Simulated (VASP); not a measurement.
**B2Ru: cell size against the level of theory**

Which functional gives the lattice of B2Ru as experiment finds it, and is a dearer one worth its cost? The levels: LDA, PBEsol, r2SCAN, r2SCAN + rVV10, optB88-vdW, optB86b-vdW, r2SCAN + D4 and BLYP + D3(BJ). The start is a cell from a database of measured crystal structures.

Program: VASP 6.6.1. Level of theory: LDA; plane waves and PAW (B, Ru_pv), in the first sound run; inputs show where later runs differ. Results are calculated unless marked as measured.

Experimental background.

“Possible multigap Type-I superconductivity in the layered Boride RuB2” (2017, arxiv:1709.06954) quotes from earlier work for RuB2, orthorhombic layered, puckered boron honeycomb (polycrystal, earlier reported value): lattice constant a (a, experimental column) 4.6448 Å [Experimental cell used as the starting point for relaxation; its source and temperature …]; lattice constant b (b, experimental column) 2.86515 Å [Experimental cell used as the starting point for relaxation; its source and temperature …]; lattice constant c (c, experimental column) 4.04561 Å [Experimental cell used as the starting point for relaxation; its source and temperature …].

### 1. The starting structure

Before any relaxation, the start is as follows. Symmetry: Pmmn, No. 59, orthorhombic system. Conventional cell: a = 2.865 Å, b = 4.645 Å, c = 4.045 Å, α = 90.00°, β = 90.00°, γ = 90.00°. Nearest to B lie 3 B at 1.77 to 1.90 Å and 4 Ru at 2.16 to 2.25 Å. Ru has 8 B at 2.16 to 2.25 Å nearest. Farther neighbours are not listed.

### 2. Relaxation with LDA

The start need not lie at this functional's minimum. ISIF = 3 frees volume, shape and positions, and EDIFFG sets the threshold on forces and stress at which the search stops. LDA, the lowest rung, knows the local density alone.

The input, INCAR:

```
SYSTEM = B2Ru
PREC = Accurate
ENCUT = 520
EDIFF = 1E-06
NELM = 100
ISMEAR = -1
SIGMA = 0.05
LREAL = .FALSE.
ALGO = Normal
GGA = CA
NBANDS = 26
LASPH = .TRUE.
LORBIT = 11
LWAVE = .FALSE.
LCHARG = .FALSE.
KPAR = 4
IBRION = 2
NSW = 60
ISIF = 3
EDIFFG = -0.01
```

The input, POSCAR:

```
B2Ru
1.0
    2.8650000000      0.0000000000      0.0000000000
    0.0000000000      4.6450000000      0.0000000000
    0.0000000000      0.0000000000      4.0450000000
B Ru
4 2
Direct
    0.0000000000      0.8090000000      0.3610000000
    0.0000000000      0.1910000000      0.3610000000
    0.5000000000      0.3090000000      0.6390000000
    0.5000000000      0.6910000000      0.6390000000
    0.0000000000      0.0000000000      0.8492000000
    0.5000000000      0.5000000000      0.1508000000
```

The input, KPOINTS:

```
Automatic mesh
0
Gamma
7 4 5
0 0 0
```

PAW data sets: B and Ru_pv (PBE family, release 64).

Command:

```sh
> mpirun -np 4 vasp_std
```

The log of the run:

```text
[banner, memory and clock lines left out]
running    4 mpi-ranks, on    1 nodes
 distrk:  each k-point on    1 cores,    4 groups
 distr:  one band on    1 cores,    1 groups

 POSCAR found type information on POSCAR B Ru
 POSCAR found :  2 types and       6 ions
|                                                                             |
|               ----> ADVICE to this user running VASP <----                  |
|                                                                             |
|     You enforced a specific xc type in the INCAR file but a different       |
|     [... a line on the potential file left out ...]
|     I HOPE YOU KNOW WHAT YOU ARE DOING!                                     |
|                                                                             |

 LDA part: xc-table for (Slater(with rela. corr.)+CA(PZ))
 , standard interpolation
 POSCAR, INCAR and KPOINTS ok, starting setup
 FFT: planning ... GRIDC
 FFT: planning ... GRID_SOFT
 FFT: planning ... GRID
 WAVECAR not read
 entering main loop
       N       E                     dE             d eps       ncg     rms          rms(c)
DAV:   1     0.338377374059E+03    0.33838E+03   -0.22327E+04  1872   0.158E+03
DAV:   2    -0.432058317936E+02   -0.38158E+03   -0.37347E+03  1936   0.444E+02
DAV:   3    -0.592180565118E+02   -0.16012E+02   -0.15767E+02  2282   0.836E+01
DAV:   4    -0.594573973999E+02   -0.23934E+00   -0.23865E+00  2232   0.957E+00
DAV:   5    -0.594608322573E+02   -0.34349E-02   -0.34334E-02  2350   0.115E+00    0.385E+01
DAV:   6    -0.545745570588E+02    0.48863E+01   -0.55011E+01  2060   0.560E+01    0.983E+00
DAV:   7    -0.527207027414E+02    0.18539E+01   -0.15578E+01  2022   0.303E+01    0.696E+00
DAV:   8    -0.526069543857E+02    0.11375E+00   -0.52433E-01  2102   0.534E+00    0.192E+00
DAV:   9    -0.525994086600E+02    0.75457E-02   -0.39634E-02  2152   0.122E+00    0.284E-01
DAV:  10    -0.525984540096E+02    0.95465E-03   -0.53794E-03  2162   0.564E-01    0.855E-02
DAV:  11    -0.525984428175E+02    0.11192E-04   -0.33681E-04  2092   0.137E-01    0.239E-02
DAV:  12    -0.525984441114E+02   -0.12939E-05   -0.20405E-05  2300   0.342E-02    0.122E-02
DAV:  13    -0.525984425275E+02    0.15839E-05   -0.69573E-06  1994   0.196E-02    0.155E-03
DAV:  14    -0.525984425320E+02   -0.44620E-08   -0.37114E-07  1026   0.477E-03
   1 F= -.52598443E+02 E0= -.52593874E+02  d E =-.525984E+02
 curvature:   0.00 expect dE= 0.000E+00 dE for cont linesearch  0.000E+00
 trial: gam= 0.00000 g(F)=  0.552E-01 g(S)=  0.239E+00 ort = 0.000E+00 (trialstep = 0.100E+01)
 search vector abs. value=  0.294E+00
 bond charge predicted
       N       E                     dE             d eps       ncg     rms          rms(c)
DAV:   1    -0.561019847522E+02   -0.35035E+01   -0.69851E+01  1950   0.879E+01    0.242E+01
DAV:   2    -0.531096344490E+02    0.29924E+01   -0.21099E+01  1946   0.413E+01    0.820E+00
DAV:   3    -0.525556964761E+02    0.55394E+00   -0.27494E+00  1950   0.133E+01    0.173E+00
DAV:   4    -0.525140981450E+02    0.41598E-01   -0.24407E-01  2030   0.406E+00    0.148E+00
DAV:   5    -0.525146869425E+02   -0.58880E-03   -0.17584E-02  2190   0.823E-01    0.627E-01
DAV:   6    -0.525156702757E+02   -0.98333E-03   -0.25062E-03  2194   0.293E-01    0.110E-01
DAV:   7    -0.525157063180E+02   -0.36042E-04   -0.12621E-04  2366   0.864E-02    0.261E-02
DAV:   8    -0.525157015830E+02    0.47351E-05   -0.17463E-05  2086   0.304E-02    0.115E-02
DAV:   9    -0.525157014703E+02    0.11268E-06   -0.11509E-06  1164   0.100E-02
   2 F= -.52515701E+02 E0= -.52512368E+02  d E =0.827411E-01
[... from here on, the cycles between the ionic steps are left out ...]
   3 F= -.52659146E+02 E0= -.52655033E+02  d E =-.607038E-01
   4 F= -.52659158E+02 E0= -.52655056E+02  d E =-.607152E-01
   5 F= -.52664405E+02 E0= -.52661098E+02  d E =-.524770E-02
   6 F= -.52665535E+02 E0= -.52661975E+02  d E =-.637677E-02
   7 F= -.52666267E+02 E0= -.52662719E+02  d E =-.732473E-03
   8 F= -.52666375E+02 E0= -.52662821E+02  d E =-.840670E-03
   9 F= -.52666436E+02 E0= -.52662892E+02  d E =-.612843E-04
  10 F= -.52666526E+02 E0= -.52662977E+02  d E =-.150415E-03
  11 F= -.52666526E+02 E0= -.52662978E+02  d E =-.150311E-03
 curvature:  -0.37 expect dE=-0.559E-04 dE for cont linesearch -0.130E-06
 trial: gam= 0.28554 g(F)=  0.174E-04 g(S)=  0.132E-03 ort =-0.176E-04 (trialstep = 0.846E+00)
 search vector abs. value=  0.212E-03
 bond charge predicted
       N       E                     dE             d eps       ncg     rms          rms(c)
DAV:   1    -0.526667969325E+02   -0.27134E-03   -0.13573E-02  1892   0.960E-01    0.101E-01
DAV:   2    -0.526666259087E+02    0.17102E-03   -0.63265E-04  2030   0.219E-01    0.518E-02
DAV:   3    -0.526665807088E+02    0.45200E-04   -0.11904E-04  2224   0.856E-02    0.276E-02
DAV:   4    -0.526665681764E+02    0.12532E-04   -0.49545E-05  2410   0.450E-02    0.927E-03
DAV:   5    -0.526665682681E+02   -0.91720E-07   -0.16928E-06  1270   0.102E-02
  12 F= -.52666568E+02 E0= -.52663049E+02  d E =-.427675E-04
 trial-energy change:   -0.000043  1 .order   -0.000043   -0.000122    0.000036
 step:   0.6521(harm=  0.6521)  dis= 0.00055  next Energy=   -52.666573 (dE=-0.472E-04)
 reached required accuracy - stopping structural energy minimisation
```

Run time: 29 s. Hardware: 4 MPI ranks of Intel Xeon 6975P-C (Granite Rapids), shared host; peak memory 0.75 GiB; 1.9 min of CPU time.

The logs omit lines about the potential files and the build; timing stands in the text.

Parts of OUTCAR (step 2):

```text
ion  position               nearest neighbor table
   1  0.000  0.809  0.361-   2 1.77   4 1.90   4 1.90   5 2.16   6 2.20   6 2.20   5 2.25
   2  0.000  0.191  0.361-   1 1.77   3 1.90   3 1.90   5 2.16   6 2.20   6 2.20   5 2.25
   3  0.500  0.309  0.639-   4 1.77   2 1.90   2 1.90   6 2.16   5 2.20   5 2.20   6 2.25
   4  0.500  0.691  0.639-   3 1.77   1 1.90   1 1.90   6 2.16   5 2.20   5 2.20   6 2.25
   5  0.000  0.000  0.849-   1 2.16   2 2.16   3 2.20   4 2.20   3 2.20   4 2.20   1 2.25   2 2.25
                             6 2.99   6 2.99   6 2.99   6 2.99
   6  0.500  0.500  0.151-   3 2.16   4 2.16   1 2.20   2 2.20   1 2.20   2 2.20   3 2.25   4 2.25
                             5 2.99   5 2.99   5 2.99   5 2.99

  LATTYP: Found a simple orthorhombic cell.
 ALAT       =     2.8650000000
 B/A-ratio  =     1.4118673647
 C/A-ratio  =     1.6212914485

 Subroutine GETGRP returns: Found  8 space group operations
 (whereof  4 operations were pure point group operations)

The static configuration has the point symmetry C_2v.
 The point group associated with its full space group is D_2h.

 Found     36 irreducible k-points:

   k-points           NKPTS =     36   k-points in BZ     NKDIM =     36   number of bands    NBANDS=     26

   dimension x,y,z NGX =    24 NGY =   36 NGZ =   30
   dimension x,y,z NGXF=    48 NGYF=   72 NGZF=   60

   ENCUT  =  520.0 eV  38.22 Ry    6.18 a.u.   5.33  8.64  7.52*2*pi/ulx,y,z

   NELECT =      40.0000    total number of electrons

 k-points in reciprocal lattice and weights: Automatic mesh
   0.00000000  0.00000000  0.00000000       0.007
   0.14285714  0.00000000  0.00000000       0.014
   0.28571429  0.00000000  0.00000000       0.014
   0.42857143  0.00000000  0.00000000       0.014
   0.00000000  0.25000000  0.00000000       0.014
   0.14285714  0.25000000  0.00000000       0.029
   0.28571429  0.25000000  0.00000000       0.029
   0.42857143  0.25000000  0.00000000       0.029
   0.00000000  0.50000000  0.00000000       0.007
[...]
0.28571429  0.50000000  0.40000000       0.029
   0.42857143  0.50000000  0.40000000       0.029

 average (electrostatic) potential at core
       1 -22.1905       2 -22.1905       3 -22.1905       4 -22.1905       5 -69.4840
       6 -69.4840

 E-fermi :  10.7310

 k-point     1 :       0.0000    0.0000    0.0000
  band No.  band energies     occupation
    ...
     16       7.4751      2.00000
     17       7.6523      2.00000
     18       8.5387      2.00000
     19       8.9748      2.00000
     20       9.5935      2.00000
     21      10.8180      0.29890
     22      12.6773      0.00000
     23      14.8796      0.00000
     24      15.0280      0.00000
     25      15.3160      0.00000
    ...

 k-point     2 :       0.1429    0.0000    0.0000
  band No.  band energies     occupation
    ...
     16       6.8198      2.00000
     17       7.2983      2.00000
     18       8.4050      2.00000
     19       8.9726      2.00000
     20      10.1554      1.99998
     21      11.0474      0.00357
     22      12.5971      0.00000
     23      14.3553      0.00000
     24      14.8051      0.00000
     25      15.6618      0.00000
    ...

 k-point     3 :       0.2857    0.0000    0.0000
  band No.  band energies     occupation
    ...
     15       5.9473      2.00000
     16       6.0842      2.00000
     17       7.4154      2.00000
     18       7.9538      2.00000
     19       9.6018      2.00000
     20      11.1809      0.00025
     21      11.5695      0.00000
     22      12.2814      0.00000
     23      13.5134      0.00000
     24      14.2753      0.00000
    ...

  Total        0.0190497      0.0324390     -0.0160399      0.0000000      0.0000000      0.0000000
  in kB        0.5840324      0.9945287     -0.4917575      0.0000000      0.0000000      0.0000000
  external PRESSURE =       0.3622679 kB  Pullay stress =       0.0000000 kB

  energy-cutoff  :      520.00
  volume of cell :       52.26
      direct lattice vectors                 reciprocal lattice vectors
     2.828766727  0.000000000  0.000000000     0.353510945  0.000000000  0.000000000
     0.000000000  4.609654442  0.000000000     0.000000000  0.216936001  0.000000000
     0.000000000  0.000000000  4.007700145     0.000000000  0.000000000  0.249519666

 POSITION                                       TOTAL-FORCE (eV/Angst)
 -----------------------------------------------------------------------------------
      0.00000      3.70887      1.45332        -0.000000      0.002366     -0.000758
      0.00000      0.90079      1.45332         0.000000     -0.002366     -0.000758
      1.41438      1.40404      2.55438         0.000000      0.002366      0.000758
      1.41438      3.20561      2.55438         0.000000     -0.002366      0.000758
      0.00000      0.00000      3.40166         0.000000      0.000000     -0.003989
      1.41438      2.30483      0.60604         0.000000      0.000000      0.003989
 -----------------------------------------------------------------------------------
    total drift:                                0.000000      0.000000     -0.000000

  FREE ENERGIE OF THE ION-ELECTRON SYSTEM (eV)
  ---------------------------------------------------
  free  energy   TOTEN  =       -52.6665682681 eV

  energy  without entropy=      -52.6595298635  energy(sigma->0) =      -52.66304907

 reached required accuracy - stopping structural energy minimisation

 total charge
# of ion       s       p       d       tot
------------------------------------------
    1        0.680   1.235   0.000   1.914
    2        0.680   1.235   0.000   1.914
    3        0.680   1.235   0.000   1.914
    4        0.680   1.235   0.000   1.914
    5        0.381   6.426   6.169  12.976
    6        0.381   6.426   6.169  12.976
--------------------------------------------------
tot          3.481  17.790  12.337  33.608

[... 3 further parts left out ...]
```

CONTCAR:

```
B2Ru
   1.00000000000000
     2.8287667267479533    0.0000000000000000    0.0000000000000000
     0.0000000000000000    4.6096544420360868    0.0000000000000000
     0.0000000000000000    0.0000000000000000    4.0077001445951144
  B               Ru
     4     2
Direct
     0.0000000000000000    0.8045870160582511    0.3626310337099493
     0.0000000000000000    0.1954129839417491    0.3626310337099493
     0.5000000000000000    0.3045870160582510    0.6373689662900509
     0.5000000000000000    0.6954129839417489    0.6373689662900509
     0.0000000000000000    0.0000000000000000    0.8487805961931675
     0.5000000000000000    0.5000000000000000    0.1512194038068323
```

The k-mesh is coarse for a metal. The PAW data sets were made with PBE, though LDA sets exist; this is a small mismatch. The run keeps the 8 symmetry operations of its start, so it cannot find a distortion of lower symmetry.

Relaxation path:

```csv
step,energy less that of the first step (eV),largest force (eV/Å),pressure (GPa),volume (Å³)
1,0.0000,0.4439,-9.21,53.83
2,0.0827,1.1623,18.27,49.91
3,-0.0607,0.2394,0.58,52.23
4,-0.0607,0.2351,0.83,52.20
5,-0.0660,0.0610,-0.04,52.23
6,-0.0671,0.0437,0.18,52.22
7,-0.0678,0.0259,-0.15,52.28
8,-0.0679,0.0167,-0.38,52.32
9,-0.0680,0.0232,0.45,52.21
10,-0.0681,0.0080,0.05,52.26
11,-0.0681,0.0081,0.11,52.25
12,-0.0681,0.0040,0.04,52.26
```

```csv
"conventional cell, symmetrised",before,after,change
a (Å),2.865,2.829,-1.3 %
b (Å),4.645,4.610,-0.8 %
c (Å),4.045,4.008,-0.9 %
volume (Å³/atom),8.97,8.71,-2.9 %
```

The atoms that moved most (Å, as changes of fractional coordinates times the final cell):

```csv
atom,dx,dy,dz,length
B4,0.000,0.020,-0.007,0.021
B1,0.000,-0.020,0.007,0.021
B3,0.000,-0.020,-0.007,0.021
B2,0.000,0.020,0.007,0.021
```

The relaxed structure:

```xyz
6
Lattice="2.8288 0.0000 0.0000 0.0000 4.6097 0.0000 0.0000 0.0000 4.0077" Properties=species:S:1:pos:R:3 pbc="T T T"
B     0.0000    3.7089    1.4533
B     0.0000    0.9008    1.4533
B     1.4144    1.4040    2.5544
B     1.4144    3.2056    2.5544
Ru    0.0000    0.0000    3.4017
Ru    1.4144    2.3048    0.6060
```

This step gave:

```
electrons                       : 40
bands                           : 26
irreducible k-points            : 36
symmetry operations             : 8
free energy (TOTEN)             : -52.6666 eV
energy at zero smearing         : -52.6630 eV
Fermi energy                    : 10.73 eV
pressure                        : 0.03623 GPa
metallic                        : yes
SCF cycles over all ionic steps : 82
```

It ends with a largest force of 0.004 eV/Å and a pressure of 0.04 GPa. The volume lies -2.9 % from that of the database's start, which holds the thermal and zero-point expansion of its experiment. The conventional cell has a = 2.829, b = 4.610 and c = 4.008 Å.

(Part 1 of 4 ends here.)

[Lines on the potential files, build, host, timing and source positions are cut from VASP's logs without a mark.]

[Logs are printed without paths, hosts, clocks, repeated set-up lines and the standing remarks that a program may print on its own settings, such as how far it seeks lower states.]

[Hosts, paths, dates, database ids (printed as entryN), source tags and the programs' standing remarks are cut or masked in the printed files.]

[A measured line is paired with the nearest computed mode of its activity, which favours agreement.]

[In band tables of VASP the shares of atoms and orbitals are scaled to a sum of 1 inside the atoms' spheres.]
